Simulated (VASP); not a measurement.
# MgCrF6 (R-3) in VASP: a series of runs

MgCrF6 is run at these levels: r2SCAN; tasks: single point.

Everything below comes from runs of VASP 6.6.1. Logs are shortened: lines on timing, memory, paths and dates and some standing lists are left out, and cuts for length are marked.

## Step 1: The cell of the first run

Symmetry: R-3, No. 148, trigonal system. Conventional cell: a = 5.068 Å, b = 5.068 Å, c = 13.084 Å, α = 90.00°, β = 90.00°, γ = 120.00°. Cr (site symmetry -3) has 6 F at 1.84 Å within 2.4 Å. F (site symmetry 1) has 1 Cr at 1.84 Å and 1 Mg at 1.95 Å within 2.4 Å. Mg (site symmetry -3) has 6 F at 1.95 Å within 2.6 Å.

## Step 2: Single point, r2SCAN, collinear spin, ferromagnetic start

Input file POSCAR:

```
MgCrF6
1.0
    2.5340962100      1.4630659900      4.3613732000
   -2.5340962100      1.4630659900      4.3613732000
    0.0000000000     -2.9261220300      4.3613732000
Cr F Mg
1 6 1
Direct
    0.0000000000      0.0000000000      0.0000000000
    0.2450000000      0.6550000000      0.8600000000
    0.8600000000      0.2450000000      0.6550000000
    0.6550000000      0.8600000000      0.2450000000
    0.7550000000      0.3450000000      0.1400000000
    0.1400000000      0.7550000000      0.3450000000
    0.3450000000      0.1400000000      0.7550000000
    0.5000000000      0.5000000000      0.5000000000
```

Input file INCAR.step1:

```
SYSTEM = MgCrF6
PREC     = Accurate       ! precision mode
ENCUT    = 520            ! plane-wave cutoff, eV
ISMEAR   = -5             ! smearing method
SIGMA    = 0.0119         ! smearing width, eV
LREAL    = .False.        ! projectors in reciprocal space
LASPH    = .True.         ! aspherical terms in the spheres
NELM     = 150            ! most SCF steps
ISPIN    = 2              ! spin polarisation
MAGMOM   = 1.81 0.01 0.01 0.01 0.01 0.01 0.01 0 ! initial moments
LMAXMIX  = 4              ! l up to which the mixer works
NBANDS   = 42             ! bands
GGA      = PE             ! functional
ALGO     = Normal         ! electronic algorithm
EDIFF    = 1E-4           ! SCF threshold, eV
LWAVE    = .True.         ! write WAVECAR
LCHARG   = .False.        ! write CHGCAR
```

Input file INCAR.step2:

```
SYSTEM = MgCrF6
PREC     = Accurate       ! precision mode
ENCUT    = 520            ! plane-wave cutoff, eV
EDIFF    = 1E-6           ! SCF threshold, eV
ISMEAR   = 0              ! smearing method
SIGMA    = 0.0119         ! smearing width, eV
LREAL    = .False.        ! projectors in reciprocal space
LASPH    = .True.         ! aspherical terms in the spheres
NELM     = 150            ! most SCF steps
ALGO     = Normal         ! electronic algorithm
ISIF     = 2              ! what is computed and relaxed
LWAVE    = .False.        ! write WAVECAR
LCHARG   = .False.        ! write CHGCAR
ISPIN    = 2              ! spin polarisation
MAGMOM   = 1.81 0.01 0.01 0.01 0.01 0.01 0.01 0 ! initial moments
LORBIT   = 11             ! projections on sites
LMAXMIX  = 4              ! l up to which the mixer works
METAGGA  = R2SCAN         ! meta-GGA
LMIXTAU  = .True.       
NBANDS   = 42             ! bands
ISTART   = 1
```

Input file KPOINTS:

```
regular mesh
0
Gamma
  4 4 4
  0 0 0
```

Potentials or basis: VASP PAW PBE potentials, release 64 (Cr_pv, F, Mg).

Started as:

```sh
> cat potpaw_PBE.64/Cr_pv/POTCAR potpaw_PBE.64/F/POTCAR potpaw_PBE.64/Mg/POTCAR > POTCAR
> cp INCAR.step1 INCAR
> mpirun -np 1 vasp_std > vasp.out
> cp INCAR.step2 INCAR
> mpirun -np 1 vasp_std > vasp.out
```

OUTCAR:

```text
SYSTEM = MgCrF6
   PREC = Accurate
   ENCUT = 520
   EDIFF = 1E-6
   ISMEAR = 0
   LREAL = .False.
   LASPH = .True.
   NELM = 150
   ISIF = 2
   ISPIN = 2
   LORBIT = 11
   METAGGA = R2SCAN
   ISTART = 1

 ion  position               nearest neighbor table
   1  0.000  0.000  0.000-   2 1.84   5 1.84   3 1.84   6 1.84   4 1.84   7 1.84
   2  0.245  0.655  0.860-   1 1.84   8 1.95
   3  0.860  0.245  0.655-   1 1.84   8 1.95
   4  0.655  0.860  0.245-   1 1.84   8 1.95
   5  0.755  0.345  0.140-   1 1.84   8 1.95
   6  0.140  0.755  0.345-   1 1.84   8 1.95
   7  0.345  0.140  0.755-   1 1.84   8 1.95
   8  0.500  0.500  0.500-   3 1.95   6 1.95   5 1.95   2 1.95   4 1.95   7 1.95

  LATTYP: Found a trigonal (rhomboedric) cell.
 ALAT       =     5.2520264548
 COS(alpha) =     0.5343890401

  Lattice vectors:

 A1 = (   2.5340962100,   1.4630659900,   4.3613732000)
 A2 = (  -2.5340962100,   1.4630659900,   4.3613732000)
 A3 = (   0.0000000000,  -2.9261220300,   4.3613732000)

Analysis of symmetry for initial positions (statically):
=====================================================================
 Subroutine PRICEL returns:
 Original cell was already a primitive cell.

 Routine SETGRP: Setting up the symmetry group for a
 trigonal (rhombohedral) supercell.

 Subroutine GETGRP returns: Found  6 space group operations
 (whereof  6 operations were pure point group operations)
 out of a pool of 12 trial point group operations.

The static configuration has the point symmetry S_6 .

Analysis of symmetry for dynamics (positions and initial velocities):
=====================================================================
 Subroutine PRICEL returns:
 Original cell was already a primitive cell.

 Routine SETGRP: Setting up the symmetry group for a
 trigonal (rhombohedral) supercell.

 Subroutine GETGRP returns: Found  6 space group operations
 (whereof  6 operations were pure point group operations)
 out of a pool of 12 trial point group operations.

The dynamic configuration has the point symmetry S_6 .

Analysis of structural, dynamic, and magnetic symmetry:
=====================================================================
 Subroutine PRICEL returns:
 Original cell was already a primitive cell.

 Routine SETGRP: Setting up the symmetry group for a
 trigonal (rhombohedral) supercell.

 Subroutine GETGRP returns: Found  6 space group operations
 (whereof  6 operations were pure point group operations)
 out of a pool of 12 trial point group operations.
[... 144 lines left out ...]
  ext. energy  EPLUGINS =         0.00000000
  ---------------------------------------------------
  free energy    TOTEN  =       -62.97575813 eV

  energy without entropy =      -62.97575813  energy(sigma->0) =      -62.97575813

 E-fermi :  -1.0703     XC(G=0):  -9.9136

 val. band max:       -1.1853165638   @ k =   0.5000   0.5000   0.0000
 cond. band min:      -0.6945348307   @ k =   0.0000   0.0000   0.0000
 fundamental gap:      0.4907817332
 Fermi energy:        -1.0703196771

 spin component 1

 k-point     1 :       0.0000    0.0000    0.0000
  band No.  band energies     occupation
      1     -47.6247      1.00000
      2     -47.4544      1.00000
      3     -47.4544      1.00000
      4     -24.7994      1.00000
      5     -24.0178      1.00000
      6     -24.0178      1.00000
[... 591 lines left out ...]
     39      14.3180      0.00000
     40      14.3798      0.00000
 Fermi energy:        -1.0703196771

 spin component 2

 k-point     1 :       0.0000    0.0000    0.0000
  band No.  band energies     occupation
      1     -45.5724      1.00000
      2     -44.5844      1.00000
      3     -44.5844      1.00000
      4     -24.7846      1.00000
      5     -24.0053      1.00000
      6     -24.0052      1.00000
[... 591 lines left out ...]
     39      14.4435      0.00000
     40      14.4567      0.00000
 [bands above 40 left out]

------------------------ aborting loop because EDIFF is reached ----------------------------------------

  FORCE on cell =-STRESS in cart. coord.  units (eV):
  Direction    XX          YY          ZZ          XY          YZ          ZX
  --------------------------------------------------------------------------------------
  -------------------------------------------------------------------------------------
  Total       -0.9313926     -0.9313945     -0.2146095     -0.0001450     -0.0000002      0.0000000
  in kB      -15.3809382    -15.3809706     -3.5440436     -0.0023940     -0.0000027      0.0000000
  external PRESSURE =     -11.4353174 kB  Pullay stress =       0.0000000 kB

 VOLUME and BASIS-vectors are now :
 -----------------------------------------------------------------------------
  energy-cutoff  :      520.00
  volume of cell :       97.02
      direct lattice vectors                 reciprocal lattice vectors
     2.534096210  1.463065990  4.361373200     0.197309004  0.113916287  0.076428441
    -2.534096210  1.463065990  4.361373200    -0.197309004  0.113916287  0.076428441
     0.000000000 -2.926122030  4.361373200     0.000000000 -0.227832573  0.076428701

 POSITION                                       TOTAL-FORCE (eV/Angst)
 -----------------------------------------------------------------------------------
      0.00000      0.00000      0.00000        -0.000000     -0.000000      0.000000
     -1.03898     -1.19971      7.67602        -0.468747     -0.215046      0.201723
      1.55847     -0.29992      7.67602         0.420609     -0.298424      0.201723
     -0.51949      1.49965      7.67602         0.048138      0.513470      0.201723
      1.03898      1.19972      5.40810         0.468747      0.215046     -0.201723
     -1.55847      0.29993      5.40810        -0.420609      0.298424     -0.201723
      0.51949     -1.49964      5.40810        -0.048138     -0.513470     -0.201723
      0.00000      0.00000      6.54206        -0.000000     -0.000000      0.000000
 -----------------------------------------------------------------------------------
    total drift:                                0.000000     -0.000000      0.000000

  FREE ENERGIE OF THE ION-ELECTRON SYSTEM (eV)
  ---------------------------------------------------
  free  energy   TOTEN  =       -62.9757581283 eV

  energy  without entropy=      -62.9757581283  energy(sigma->0) =      -62.97575813

 total charge

# of ion       s       p       d       tot
------------------------------------------
    1        0.552   6.438   3.820  10.810
    2        1.743   4.399   0.000   6.142
    3        1.743   4.399   0.000   6.142
    4        1.743   4.399   0.000   6.142
    5        1.743   4.399   0.000   6.142
    6        1.743   4.399   0.000   6.142
    7        1.743   4.399   0.000   6.142
    8        0.117   0.159   0.076   0.352
--------------------------------------------------
tot         11.126  32.991   3.896  48.013

 magnetization (x)

# of ion       s       p       d       tot
------------------------------------------
    1        0.051   0.016   1.905   1.972
    2        0.000   0.003   0.000   0.003
    3        0.000   0.003   0.000   0.003
    4        0.000   0.003   0.000   0.003
    5        0.000   0.003   0.000   0.003
    6        0.000   0.003   0.000   0.003
    7        0.000   0.003   0.000   0.003
    8        0.000   0.000   0.000   0.001
--------------------------------------------------
tot          0.053   0.034   1.905   1.992
```

OUTCAR.step1:

```text
SYSTEM = MgCrF6
   PREC = Accurate
   ENCUT = 520
   ISMEAR = -5
   LREAL = .False.
   LASPH = .True.
[... 1459 lines left out ...]
     -1.55847      0.29993      5.40810        -0.396474      0.153657     -0.118891
      0.51949     -1.49964      5.40810         0.065166     -0.420185     -0.118891
      0.00000      0.00000      6.54206        -0.000000      0.000000     -0.000000
 -----------------------------------------------------------------------------------
    total drift:                                0.000000     -0.000000      0.000000

  FREE ENERGIE OF THE ION-ELECTRON SYSTEM (eV)
  ---------------------------------------------------
  free  energy   TOTEN  =       -44.7483522823 eV

  energy  without entropy=      -44.7483522823  energy(sigma->0) =      -44.74835228
```

It took 14 min on 1 thread of Intel Xeon Platinum 8259CL at 2.50GHz (Skylake/Cascade Lake), shared host; peak memory 0.36 GiB.

Results:

```
Free energy                                           : -62.9758 eV
Pressure                                              : -1.1 GPa
Largest force                                         : 0.554 eV/Å
Band gap on the k mesh                                : 0.49 eV (least direct gap 0.53 eV)
Net moment                                            : 2.00 μB per cell
Site moments                                          : Cr +1.97; F +0.00; Mg +0.00 μB
Valence electrons inside the program's atomic spheres : Cr 10.81; F 6.14; Mg 0.35
```

Forces in eV/Å, atoms in the order of the input:
```
Cr   0.000  0.000  0.000
F   -0.469 -0.215  0.202
F    0.421 -0.298  0.202
F    0.048  0.513  0.202
F    0.469  0.215 -0.202
F   -0.421  0.298 -0.202
F   -0.048 -0.513 -0.202
Mg   0.000  0.000  0.000
```

Stress tensor (GPa, compression positive):
```
-1.54  0.00  0.00
 0.00 -1.54  0.00
 0.00  0.00 -0.35
```

Caveat: the PAW data sets were made with another functional, which shifts forces and pressure a little; a cell with one magnetic atom can't hold antiferromagnetic order, which such compounds often take. r2SCAN opens gaps a little over a GGA but as a rule still falls short of measured ones.

## Step 3: Single point, r2SCAN

POSCAR is that of step 2.

Input file INCAR.step1:

```
PREC = Accurate
ENCUT = 520
ISMEAR = -5
SIGMA = 0.0119
LREAL = False
LASPH = True
NELM = 100
LMAXMIX = 4
GGA = PE
ALGO = Normal
EDIFF = 1E-4
LWAVE = True
LCHARG = False
```

Input file INCAR.step2:

```
PREC = Accurate
ENCUT = 520
EDIFF = 1E-6
ISMEAR = 0
SIGMA = 0.0119
LREAL = False
LASPH = True
NELM = 100
ALGO = Normal
ISIF = 2
LWAVE = False
LCHARG = False
LMAXMIX = 4
METAGGA = R2SCAN
LMIXTAU = True
LORBIT = 10
ISTART = 1
```

Input file KPOINTS:

```
regular mesh
0
Gamma
  4 4 4
```

Potentials or basis: VASP PAW PBE potentials, release 64 (Cr_pv, F, Mg).

Started as:

```sh
> cat potpaw_PBE.64/Cr_pv/POTCAR potpaw_PBE.64/F/POTCAR potpaw_PBE.64/Mg/POTCAR > POTCAR
> cp INCAR.step1 INCAR
> mpirun -np 1 vasp_std > vasp.out
> cp INCAR.step2 INCAR
> mpirun -np 1 vasp_std > vasp.out
```

Wall time 4.6 min (1 thread of Intel Xeon Platinum 8259CL at 2.50GHz (Skylake/Cascade Lake), shared host); peak memory 0.27 GiB.

Results (log left out):

* Free energy: -61.2718 eV
* Pressure: -2.1 GPa
* Largest force: 0.645 eV/Å
* Band gap on the k mesh: zero (bands 28 and 29 overlap by 0.05 eV)
* Valence electrons inside the program's atomic spheres: Cr 10.86; F 6.13; Mg 0.35

Forces in eV/Å, atoms in the order of the input:
```
Cr   0.000  0.000  0.000
F   -0.548 -0.190  0.281
F    0.439 -0.380  0.281
F    0.109  0.570  0.281
F    0.548  0.190 -0.281
F   -0.439  0.380 -0.281
F   -0.109 -0.570 -0.281
Mg   0.000  0.000  0.000
```

Stress tensor (GPa, compression positive):
```
-2.51  0.00  0.00
 0.00 -2.51  0.00
 0.00  0.00 -1.27
```

Levels at points of the mesh, in eV from the Fermi level:
```
           k point  band 24  band 25  band 26  band 27  band 28  band 29  band 30  band 31  band 32  band 33
(0.00, 0.00, 0.00)    -3.68    -3.62    -3.39    -3.39    -0.08    -0.04    -0.04     0.97     2.68     2.68
(0.50, 0.00, 0.00)    -3.68    -3.64    -3.59    -3.48    -0.06     0.01     0.09     0.98     2.56     2.64
(0.50, 0.50, 0.00)    -3.82    -3.76    -3.71    -3.45    -0.08     0.06     0.17     0.98     2.36     2.67
(0.50, 0.50, 0.50)    -3.67    -3.67    -3.62    -3.62     0.00     0.07     0.07     0.98     2.59     2.59
```

Caveat: the k points lie up to 0.38 Å⁻¹ apart; the PAW data sets were made with another functional, which shifts forces and pressure a little; the run has no spin polarisation; semilocal functionals often make such compounds metallic where correlation or magnetic order opens a gap, which also shifts bond lengths.
